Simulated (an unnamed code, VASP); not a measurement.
## GaPO4 (P3_121) in two plane-wave programs

Wanted: the spread between two codes on one cell, functional and k mesh. The cell is taken from a series of runs on this material, whose earlier steps may have relaxed, scaled, displaced or heated it; both programs get it as it stands.

Method: plane waves, with VASP 6.6.1 beside it; PBEsol, in the unnamed code.

## 1. Set-up

The structure is trigonal, space group P3_121 (No. 152). The conventional cell has a = 4.896 Å, b = 4.896 Å, c = 11.090 Å, α = 90.00°, β = 90.00°, γ = 120.00°. Nearest to Ga lie 4 O at 1.82 to 1.83 Å. Nearest to P lie 4 O at 1.53 Å. Nearest to O lie 1 P at 1.53 Å and 1 Ga at 1.83 Å. Nearest to O lie 1 P at 1.53 Å and 1 Ga at 1.82 Å. Farther neighbours and most contacts between anions are not listed.

## 2. The unnamed code: relaxation of cell and atoms, PBEsol

The unnamed code runs on its default PAW (the set named soft_2) files.

The relaxed volume is the usual yardstick between codes: in a stiff, nearly cubic crystal its relative difference is about their pressure difference at one cell divided by the bulk modulus.

File input.yaml:

```yaml
crystal:
  lattice:
    - [4.8963179, 0.0, 0.0]
    - [-2.4481589, 4.2403357, 0.0]
    - [0.0, 0.0, 11.0896951]
  atoms:
    - { symbol: Ga, position: [0.54467265, 0.54467265, 0.5] }
    - { symbol: Ga, position: [0.0, 0.45532735, 0.16666667] }
    - { symbol: Ga, position: [0.45532735, 0.0, 0.83333333] }
    - { symbol: P, position: [0.54515895, 0.54515895, 0.0] }
    - { symbol: P, position: [0.0, 0.45484105, 0.66666667] }
    - { symbol: P, position: [0.45484105, 0.0, 0.33333333] }
    - { symbol: O, position: [0.27423131, 0.4076347, 0.6289035] }
    - { symbol: O, position: [0.5923653, 0.86659661, 0.96223683] }
    - { symbol: O, position: [0.13340339, 0.72576869, 0.29557017] }
    - { symbol: O, position: [0.86659661, 0.5923653, 0.03776317] }
    - { symbol: O, position: [0.72576869, 0.13340339, 0.70442983] }
    - { symbol: O, position: [0.4076347, 0.27423131, 0.3710965] }
    - { symbol: O, position: [0.40833729, 0.32110522, 0.8922647] }
    - { symbol: O, position: [0.67889478, 0.08723207, 0.22559803] }
    - { symbol: O, position: [0.91276793, 0.59166271, 0.55893137] }
    - { symbol: O, position: [0.08723207, 0.67889478, 0.77440197] }
    - { symbol: O, position: [0.59166271, 0.91276793, 0.44106863] }
    - { symbol: O, position: [0.32110522, 0.40833729, 0.1077353] }
basis:
  ecutwfc: 420
  xc_grid: 2
hamiltonian:
  xc: pbesol
kpoints:
  mp_grid: { grid: [6, 6, 3] }
scf:
  occupations: { method: fermi_dirac, width: 0.01 }
  max_iter: 150
output:
  forces: true
  stress: true
relax:
  f_tol: 0.01
  max_steps: 60
  cell: {}
checkpoint:
  write: "../pbesol.run"
  compress: false
  write_wavefunctions: false
  write_every: 100000
```

Run with:

```sh
$ dft run input.yaml --threads 1 --pin off --max-ram 2355MiB --backend cpu --events-out ev --progress --plain --runs-dir out
```

Numbers of over 12 decimals in the logs are rounded to 6 here.

The program printed:

```text
Engine: dft, aarch64-unknown-linux-gnu
Pseudopotentials: kind: paw
Pseudopotential: Ga, paw, valence charge 13, recommended cutoff 420 eV (normal), Ga.paw
Pseudopotential: P, paw, valence charge 5, recommended cutoff 420 eV (normal), P.paw
Pseudopotential: O, paw, valence charge 6, recommended cutoff 420 eV (normal), O.paw
Functional definition: PBEsol
  exchange = pbesol_x
  correlation = pbesol_c
Crystal: 18 atoms, lattice volume = 230.245 Å³
Basis set: ecut = 420 eV, 4495 PW (Γ), exchange–correlation on 72×72×150 points (8 copies of the dense FFT grid, shifted against one another)
Bands: 81, of which v1, the nominal top of the filled ones, is band 63 counted from 1 (62 counted from 0)
Symmetry: 6 space group operations
Space group: P3121 (ITA 152), of the structure as read, at distance tolerance 6.1e-5 Å
k-points: 17 of 108 (time reversal used)
Non-local potential: Ga, projectors of the file, l = 0: 2, l = 1: 2, l = 2: 3, l = 3: 1
Non-local potential: P, projectors of the file, l = 0: 2, l = 1: 2, l = 2: 2
Non-local potential: O, projectors of the file, l = 0: 2, l = 1: 2, l = 2: 1
PAW form: soft (Blöchl's): semilocal exchange-correlation on the pseudo side does not see the compensation charge
PAW frozen core: Ga, regenerated for the run's functional, and the local potential with it (the file was generated under x = pbe(κ = 0.804, μ = 0.219515), c = pbe(β = 0.066725))
PAW frozen core: P, regenerated for the run's functional, and the local potential with it (the file was generated under x = pbe(κ = 0.804, μ = 0.219515), c = pbe(β = 0.066725))
PAW frozen core: O, regenerated for the run's functional, and the local potential with it (the file was generated under x = pbe(κ = 0.804, μ = 0.219515), c = pbe(β = 0.066725))
PAW one-centre angular grid: Ga, 590 points (default); XC on 64 Gauss nodes
PAW one-centre angular grid: P, 110 points (default); XC on 64 Gauss nodes
PAW one-centre angular grid: O, 110 points (default); XC on 64 Gauss nodes
Initial density: superposition of atomic densities (neutral atoms: chi_scale 0, normalization atom), corrected by the library's trained network
Initial wavefunctions: pseudopotential atomic-orbital guess
Functional: x = pbesol(κ = 0.804, μ = 0.123457), c = pbesol(β = 0.046)
SCF iter   1: F=—  HF=-20188.287868 eV  |F-HF|=—  |Δ(HF+E_count)|=         —  Δρ=1.22e-2  dr2=2.55e-1  ethr=1.77e-3  ⟨swp⟩=7.3  Hψ=6900  notcnv=0  defer=53
preconditioner: auto → Resta (q_TF=auto, 2.467 Å⁻¹)  ε∞=3.5  [insulator: Δε(μ)=4.539 eV  Ē_g=17.542 eV  σ=0.010 eV  W_gap=1.00  n_scr=50 (ndim 8)  ℏωp=27.5 eV  f_vac=0.149  D(μ)=0.00/eV (n_scr^D=0)  ε∞_Penn≈3.5]
SCF iter   2: F=—  HF=-20188.214956 eV  |F-HF|=—  |Δ(HF+E_count)|=   7.29e-2  Δρ=1.61e-3  dr2=3.48e-3  ethr=2.02e-4  ⟨swp⟩=2.9  Hψ=2333  notcnv=0  defer=207
SCF iter   3: F=—  HF=-20188.215594 eV  |F-HF|=—  |Δ(HF+E_count)|=   6.38e-4  Δρ=7.69e-4  dr2=1.06e-3  ethr=2.76e-6  ⟨swp⟩=2.8  Hψ=2195  notcnv=0  defer=207
SCF iter   4: F=—  HF=-20188.216110 eV  |F-HF|=—  |Δ(HF+E_count)|=   5.15e-4  Δρ=4.35e-4  dr2=2.90e-4  ethr=8.44e-7  ⟨swp⟩=2.0  Hψ=2136  notcnv=0  defer=207
SCF iter   5: F=—  HF=-20188.216071 eV  |F-HF|=—  |Δ(HF+E_count)|=   3.90e-5  Δρ=1.20e-4  dr2=3.01e-5  ethr=2.30e-7  ⟨swp⟩=3.0  Hψ=2499  notcnv=0  defer=207
SCF iter   6: F=—  HF=-20188.215652 eV  |F-HF|=—  |Δ(HF+E_count)|=   4.19e-4  Δρ=2.09e-5  dr2=1.48e-6  ethr=2.39e-8  ⟨swp⟩=2.0  Hψ=2101  notcnv=0  defer=207
SCF iter   7: F=-20188.215654 eV  HF=-20188.215654 eV  |F-HF|=7.62e-8  |Δ(HF+E_count)|=   2.86e-6  Δρ=5.70e-6  dr2=7.21e-8  ethr=7.94e-11  ⟨swp⟩=4.5  Hψ=5633  notcnv=0
SCF 1 converged in 7 iterations: F = -20188.215654 eV  dr2 = 7.21e-8
  greatest PAW one-centre occupation: 0.996 electrons in one spin orbital (limit 2), on the Ga atom at site 2 (counted from 0), in its partial waves of l = 2
relax step   1: F+E_penalty+E_count = -20188.21565444 eV  Δ(F+E_penalty+E_count) = +0.000e0 eV  max|allowed force component| = 5.361e-1 eV/Å  Δτ_max = 0.0000 Å  P = +2.586 GPa  Ω = 230.245 Å³  (7 SCF iters, dr2 threshold 1.00e-7 eV, accepted)
[...]
relax step   7: F+E_penalty+E_count = -20188.26055763 eV  Δ(F+E_penalty+E_count) = -1.106e-2 eV  max|allowed force component| = 1.300e-3 eV/Å  Δτ_max = 0.0000 Å  P = +0.087 GPa  Ω = 232.603 Å³  stress off target by 9.43e-2 GPa  SCF on the basis re-selected at this cell (its energy is not comparable with the rows above)  (6 SCF iters)
[...]
relax step   8: F+E_penalty+E_count = -20188.25895338 eV  Δ(F+E_penalty+E_count) = +1.604e-3 eV  max|allowed force component| = 3.622e-4 eV/Å  Δτ_max = 0.0027 Å  P = +0.010 GPa  Ω = 233.009 Å³  energy of the carried Pulay correction = -1.727e-3 eV  (6 SCF iters, dr2 threshold 2.23e-8 eV, accepted)
[...]
relax step   9: F+E_penalty+E_count = -20188.26070936 eV  Δ(F+E_penalty+E_count) = -1.756e-3 eV  max|allowed force component| = 3.179e-4 eV/Å  Δτ_max = 0.0000 Å  P = +0.016 GPa  Ω = 233.009 Å³  stress off target by 1.92e-2 GPa  SCF on the basis re-selected at this cell (its energy is not comparable with the rows above)  (5 SCF iters)
basis re-selected at this cell: Δ(F+E_penalty+E_count) = -1.756e-3 eV, ΔP = +0.006 GPa vs the last step (what re-selecting the basis moved, of the pressure what is left beyond the Pulay correction that the steps carried, after the strain that the cell walked since its last selection, with what the two solves' SCF thresholds leave and, on support functions, any second-order correction that the steps lacked; it is no m [...]
SCF converged after 5 iterations
Free energy (F): -20188.260709 eV
Harris-Foulkes:  -20188.260709 eV  (|F-HF|=4.22e-10)
Internal energy: -20188.260709 eV  (E = F + TS)
E sigma→0 (E₀):  -20188.260709 eV
Fermi energy:    5.411645 eV
--- Per-component energies (eV) ---
  E_band       = -641.878130
  E_kinetic    = 2700.693912
  E_local      = -12587.720214  (includes V_loc(G=0)·N_el)
  E_nonlocal   = 1976.935353
  E_hartree    = 5242.229794
  E_xc         = -1260.232586
  E_vxc        = -1475.625808  (∫ρ·V_xc dr)
  E_paw        = -9373.984695  (= ΣΔE_a)
  E_vpaw       = -1740.651109  (= ΣTr[D̂ρ^β])
  E_aug_tail   = 0.029411  (compensation charges beyond the density's cutoff)
  E_ewald      = -6889.362361
  E_core_change = 3.150677  (= ΣΔE_core)
  E_smearing   = -0.000000  (= −TS)
  E_closure    = -0.000000  (closes the sum)
  Σ components = -20188.260709   (vs F -20188.260709, Δ=0.00e0)
--- Forces (eV/Å), atoms counted from 1 ---
  atom   1  Ga     0.00011732     0.00020320     0.00000000
  atom   2  Ga     0.00011732    -0.00020320     0.00000000
  atom   3  Ga    -0.00023463     0.00000000    -0.00000000
  atom   4  P      0.00001435     0.00002485     0.00000000
  atom   5  P      0.00001435    -0.00002485    -0.00000000
  atom   6  P     -0.00002869     0.00000000     0.00000000
  atom   7  O      0.00006888     0.00008405    -0.00030063
  atom   8  O     -0.00010723     0.00001763    -0.00030063
  atom   9  O      0.00003835    -0.00010168    -0.00030063
  atom  10  O      0.00006888    -0.00008405     0.00030063
  atom  11  O     -0.00010723    -0.00001763     0.00030063
  atom  12  O      0.00003835     0.00010168     0.00030063
  atom  13  O     -0.00002992    -0.00008178     0.00031790
  atom  14  O      0.00008579     0.00001498     0.00031790
  atom  15  O     -0.00005587     0.00006680     0.00031790
  atom  16  O     -0.00002992     0.00008178    -0.00031790
  atom  17  O      0.00008579    -0.00001498    -0.00031790
  atom  18  O     -0.00005587    -0.00006680    -0.00031790
  max |Σ_I F_I| component: 1.62e-16 eV/Å
--- Stress (GPa, compression-positive) ---
        0.019235       0.000000       0.000000
        0.000000       0.019235       0.000000
        0.000000       0.000000       0.009333
  P = ⅓ Tr σ = 0.0159 GPa (0.159 kbar)
--- Relaxed structure (7 steps of the walk, 7 accepted, 2 SCFs on fresh bases) ---
  F+E_penalty+E_count = -20188.26070936 eV   max|allowed force component| = 3.179e-4 eV/Å   (the final SCF, on the basis selected at the relaxed cell)
  cell:  # Å, volume = 233.0087 Å³
    - [4.921387, -2.9015314047235454e-8, 6.114930030617699e-19]
    - [-2.460693, 4.262046, 3.9621043956428593e-19]
    - [1.3849735945173682e-18, 1.8358189017745043e-18, 11.108784]
  atoms:
    - { symbol: Ga, position: [0.543021, 0.543021, 0.500000] }
    - { symbol: Ga, position: [0, 0.456979, 0.166667] }
    - { symbol: Ga, position: [0.456979, -1.2721080016448246e-19, 0.833333] }
    - { symbol: P, position: [0.542707, 0.542707, 0] }
    - { symbol: P, position: [2.7424383863225862e-17, 0.457293, 0.666667] }
    - { symbol: P, position: [0.457293, -2.0987943530063185e-19, 0.333333] }
    - { symbol: O, position: [0.274076, 0.408559, 0.628572] }
    - { symbol: O, position: [0.591441, 0.865517, 0.961905] }
    - { symbol: O, position: [0.134483, 0.725924, 0.295238] }
    - { symbol: O, position: [0.865517, 0.591441, 0.038095] }
    - { symbol: O, position: [0.725924, 0.134483, 0.704762] }
    - { symbol: O, position: [0.408559, 0.274076, 0.371428] }
    - { symbol: O, position: [0.406293, 0.318061, 0.891600] }
    - { symbol: O, position: [0.681939, 0.088232, 0.224933] }
    - { symbol: O, position: [0.911768, 0.593707, 0.558266] }
    - { symbol: O, position: [0.088232, 0.681939, 0.775067] }
    - { symbol: O, position: [0.593707, 0.911768, 0.441734] }
    - { symbol: O, position: [0.318061, 0.406293, 0.108400] }
```

Run time: 4.4 min. Hardware: 1 thread of Arm Neoverse V2, shared host.

Reading the cycles: dr2 is the Hartree energy of the density residual (eV), the measure of convergence; HF is the Harris–Foulkes estimate of the energy, which meets the free energy F at convergence.

(Continued in part 2 of 2.)

[Lines on the potential files, build, host, timing and source positions are cut from VASP's logs without a mark.]

[Logs are printed without paths, hosts, clocks, repeated set-up lines and the standing remarks that a program may print on its own settings, such as how far it seeks lower states.]

[Hosts, paths, dates, database ids (printed as entryN), source tags and the programs' standing remarks are cut or masked in the printed files.]

[VASP runs that did not converge can be left out without a line of their own.]
